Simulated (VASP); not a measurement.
# YSb (Fm-3m) in VASP: single point with PBEsol

Aim: the single point of YSb with PBEsol.

All numbers are computed with VASP 6.6.1; they aren't measurements. Logs are shortened: lines on timing, memory, paths and dates and some standing lists are left out, and cuts for length are marked.

**1. The structure**

It takes space group Fm-3m (No. 225, cubic). Conventional cell: a = 6.190 Å, b = 6.190 Å, c = 6.190 Å, α = 90.00°, β = 90.00°, γ = 90.00°. Around Y (site symmetry m-3m) lie 6 Sb at 3.10 Å. Sb (site symmetry m-3m) is surrounded by 6 Y at 3.10 Å.

**2. Single point, PBEsol**

INCAR

```
SYSTEM = YSb
PREC = Accurate
ENCUT = 520
EDIFF = 1E-6
ISMEAR = 0
SIGMA = 0.15
LREAL = .False.
LASPH = .True.
NELM = 80
ALGO = Normal
ISIF = 2
LWAVE = .False.
LCHARG = .False.
GGA = PS
NBANDS = 15
```

KPOINTS

```
Automatic mesh
0
Gamma
  14 14 14
  0 0 0
```

POSCAR

```
YSb
1.0
    0.0000000000      3.0950000000      3.0950000000
    3.0950000000      0.0000000000      3.0950000000
    3.0950000000      3.0950000000      0.0000000000
Y Sb
1 1
Direct
    0.5000000000      0.5000000000      0.5000000000
    0.0000000000      0.0000000000      0.0000000000
```

Potentials or basis: VASP PAW PBE potentials, release 64 (Y_sv, Sb).

On the command line:

```sh
cat potpaw_PBE.64/Y_sv/POTCAR potpaw_PBE.64/Sb/POTCAR > POTCAR
mpirun -np 1 vasp_std > vasp.out
```

OUTCAR:

```text
SYSTEM = YSb
   PREC = Accurate
   ENCUT = 520
   EDIFF = 1E-6
   ISMEAR = 0
   LREAL = .False.
   LASPH = .True.
   NELM = 80
   ISIF = 2
   GGA = PS

 ion  position               nearest neighbor table
   1  0.500  0.500  0.500-   2 3.10   2 3.10   2 3.10   2 3.10   2 3.10   2 3.10
   2  0.000  0.000  0.000-   1 3.10   1 3.10   1 3.10   1 3.10   1 3.10   1 3.10

  LATTYP: Found a face centered cubic cell.
 ALAT       =     6.1900000000

  Lattice vectors:

 A1 = (   0.0000000000,   3.0950000000,   3.0950000000)
 A2 = (   3.0950000000,   0.0000000000,   3.0950000000)
 A3 = (   3.0950000000,   3.0950000000,   0.0000000000)

Analysis of symmetry for initial positions (statically):
=====================================================================
 Subroutine PRICEL returns:
 Original cell was already a primitive cell.

 Routine SETGRP: Setting up the symmetry group for a
 face centered cubic supercell.

 Subroutine GETGRP returns: Found 48 space group operations
[... 9 lines left out ...]

 Routine SETGRP: Setting up the symmetry group for a
 face centered cubic supercell.

 Subroutine GETGRP returns: Found 48 space group operations
[... 11 lines left out ...]
                                     Primitive cell

  volume of cell :      59.2942

  direct lattice vectors                    reciprocal lattice vectors
     0.000000000  3.095000000  3.095000000    -0.161550889  0.161550889  0.161550889
     3.095000000  0.000000000  3.095000000     0.161550889 -0.161550889  0.161550889
     3.095000000  3.095000000  0.000000000     0.161550889  0.161550889 -0.161550889

  length of vectors
     4.376990976  4.376990976  4.376990976     0.279814347  0.279814347  0.279814347

  position of ions in fractional coordinates (direct lattice)
     0.500000000  0.500000000  0.500000000
     0.000000000  0.000000000  0.000000000

  ion indices of the primitive-cell ions
   primitive index   ion index
                 1           1
                 2           2

----------------------------------------------------------------------------------------

 KPOINTS: Automatic mesh

Automatic generation of k-mesh.
 Grid dimensions read from file:
 generate k-points for:   14   14   14

 Generating k-lattice:

  Cartesian coordinates                     Fractional coordinates (reciprocal lattice)
    -0.011539349  0.011539349  0.011539349     0.071428571  0.000000000  0.000000000
     0.011539349 -0.011539349  0.011539349     0.000000000  0.071428571  0.000000000
     0.011539349  0.011539349 -0.011539349     0.000000000  0.000000000  0.071428571

  Length of vectors
     0.019986739  0.019986739  0.019986739

  Shift w.r.t. Gamma in fractional coordinates (k-lattice)
[... 58 lines left out ...]
   ISIF   =      2    stress and relaxation
   ISYM   =      2    0-nonsym 1-usesym 2-fastsym
   POTIM  = 0.5000    time-step for ionic-motion
   TEBEG  =    0.0;   TEEND  =   0.0 temperature during run
   PSTRESS=    0.0 pullay stress
   NELECT =      16.0000    total number of electrons
   NUPDOWN=      -1.0000    fix difference up-down
   EMIN   =  10.00;   EMAX   =-10.00  energy-range for DOS
   EFERMI =   0.00;   METHOD = LEGACY
   ISMEAR =     0;   SIGMA  =   0.15  broadening in eV -4-tet -1-fermi 0-gaus
   EFERMI_NEDOS =   21; number of points for ismear=-14 and -15
   IALGO  =     38    algorithm
   IMIX   =      4    mixing-type and parameters
     AMIX     =   0.40;   BMIX     =  1.00
     AMIX_MAG =   1.60;   BMIX_MAG =  1.00
  volume/ion in A,a.u.               =      29.65       200.07
  Fermi-wavevector in a.u.,A,eV,Ry     =   1.057899  1.999139 15.226962  1.119150
  Thomas-Fermi vector in A             =   2.193189
   LORBIT       =      0    0 simple, 1 ext, 2 COOP (PROOUT), +10 PAW based schemes
   GGA     = PS    functional components
   LHFCALC =     F    Hartree Fock is set to
   AEXX    =    0.0000 exact exchange contribution
   IVDW    =     0    specifies the selected vdW correction
   LEPSILON=     F    determine dielectric tensor
   LRPA    =     F    only Hartree local field effects (RPA)
 non-spin polarized calculation
 Gauss-broadening in eV      SIGMA  =   0.15
  energy-cutoff  :      520.00
  volume of cell :       59.29
 maximum number of plane-waves:      1639
 NGX is ok and might be reduce to    36
   NGX = 17   NGY = 17   NGZ = 17

 number of electron      15.9999999 magnetization

 Free energy of the ion-electron system (eV)
  ---------------------------------------------------
  ext. energy  EPLUGINS =         0.00000000
  ---------------------------------------------------
  free energy    TOTEN  =       -13.76673055 eV

  energy without entropy =      -13.76316962  energy(sigma->0) =      -13.76495008

 E-fermi :   4.9948     XC(G=0):  -9.7914

 val. band max:        4.9929869914   @ k =   0.4286   0.3571   0.0000
 cond. band min:       5.0633986754   @ k =   0.0714   0.0000   0.0000
 fundamental gap:      0.0704116840
 Fermi energy:         4.9948416767

 k-point     1 :       0.0000    0.0000    0.0000
  band No.  band energies     occupation
      1     -37.8016      2.00000
      2     -17.7828      2.00000
      3     -17.7828      2.00000
      4     -17.7828      2.00000
      5      -4.8633      2.00000
      6       5.7407      0.00000
      7       5.7407      0.00000
      8       5.7407      0.00000
      9       6.0637      0.00000
     10       6.0637      0.00000
     11       6.0637      0.00000
     12       6.6842      0.00000
     13       6.6842      0.00000
     14       8.8475      0.00000
[... 401 lines left out ...]
      2     -17.8311      2.00000
      3     -17.7937      2.00000
      4     -17.7906      2.00000
      5      -4.1918      2.00000
      6       2.5226      2.00000
      7       3.8809      2.00000
      8       4.2015      2.00000
      9       5.9427      0.00000
     10       7.1742      0.00000
     11       7.5555      0.00000
     12       8.4957      0.00000
     13       9.1997      0.00000
     14      11.5288      0.00000
     15      12.7741      0.00000

 [... further k-points ...]
[... 5 lines left out ...]
  --------------------------------------------------------------------------------------
  -------------------------------------------------------------------------------------
  Total       -0.7773931     -0.7773931     -0.7773931      0.0000000      0.0000000      0.0000000
  in kB      -21.0058047    -21.0058047    -21.0058047      0.0000000      0.0000000      0.0000000
  external PRESSURE =     -21.0058047 kB  Pullay stress =       0.0000000 kB

 VOLUME and BASIS-vectors are now :
 -----------------------------------------------------------------------------
  energy-cutoff  :      520.00
  volume of cell :       59.29
      direct lattice vectors                 reciprocal lattice vectors
     0.000000000  3.095000000  3.095000000    -0.161550889  0.161550889  0.161550889
     3.095000000  0.000000000  3.095000000     0.161550889 -0.161550889  0.161550889
     3.095000000  3.095000000  0.000000000     0.161550889  0.161550889 -0.161550889

 POSITION                                       TOTAL-FORCE (eV/Angst)
 -----------------------------------------------------------------------------------
      3.09500      3.09500      3.09500        -0.000000      0.000000      0.000000
      0.00000      0.00000      0.00000         0.000000     -0.000000     -0.000000
 -----------------------------------------------------------------------------------
    total drift:                                0.000000      0.000000      0.000000

  FREE ENERGIE OF THE ION-ELECTRON SYSTEM (eV)
  ---------------------------------------------------
  free  energy   TOTEN  =       -13.7667305521 eV

  energy  without entropy=      -13.7631696174  energy(sigma->0) =      -13.76495008
```

OSZICAR:

```text
N       E                     dE             d eps       ncg     rms          rms(c)
DAV:   1     0.521800147735E+02    0.52180E+02   -0.69701E+03  3128   0.929E+02
DAV:   2    -0.105844150497E+02   -0.62764E+02   -0.59558E+02  4194   0.206E+02
DAV:   3    -0.145123577993E+02   -0.39279E+01   -0.38843E+01  5238   0.356E+01
DAV:   4    -0.146037145695E+02   -0.91357E-01   -0.91312E-01  3843   0.502E+00
DAV:   5    -0.146052040070E+02   -0.14894E-02   -0.14893E-02  4457   0.607E-01    0.248E+01
DAV:   6    -0.138467614017E+02    0.75844E+00   -0.89310E-01  3507   0.546E+00    0.181E+01
DAV:   7    -0.137949854757E+02    0.51776E-01   -0.58887E-01  4305   0.445E+00    0.407E+00
DAV:   8    -0.137692723525E+02    0.25713E-01   -0.16069E-01  3379   0.249E+00    0.468E-01
DAV:   9    -0.137666908764E+02    0.25815E-02   -0.11950E-02  3463   0.765E-01    0.217E-01
DAV:  10    -0.137667189302E+02   -0.28054E-04   -0.55627E-04  4079   0.181E-01    0.222E-01
DAV:  11    -0.137667364050E+02   -0.17475E-04   -0.10283E-04  3899   0.901E-02    0.119E-01
DAV:  12    -0.137667317228E+02    0.46822E-05   -0.54592E-06  4046   0.205E-02    0.170E-02
DAV:  13    -0.137667306132E+02    0.11096E-05   -0.21014E-06  4173   0.767E-03    0.629E-03
DAV:  14    -0.137667305521E+02    0.61124E-07   -0.10865E-07  2211   0.211E-03
   1 F= -.13766731E+02 E0= -.13764950E+02  d E =-.356093E-02
```

stdout:

```text
POSCAR found type information on POSCAR Y Sb
 POSCAR found :  2 types and       2 ions
 scaLAPACK will be used
 -----------------------------------------------------------------------------
|                                                                             |
|                                                                             |
|     You enforced a specific xc type in the INCAR file but a different       |
|     I HOPE YOU KNOW WHAT YOU ARE DOING!                                     |
|                                                                             |
 -----------------------------------------------------------------------------

 LDA part: xc-table for (Slater+PW92), standard interpolation
 POSCAR, INCAR and KPOINTS ok, starting setup
 FFT: planning ... GRIDC
 FFT: planning ... GRID_SOFT
 FFT: planning ... GRID
 WAVECAR not read
 entering main loop
```

Wall time 2.5 min (1 thread of Intel Xeon 6975P-C, shared host); peak memory 0.29 GiB.

What came out:

* Free energy: -13.7667 eV
* Pressure: -2.1 GPa
* Band gap on the k mesh: none (metal or under the smearing width)

Caveat: the PAW data sets were made with another functional, which shifts forces and pressure a little.
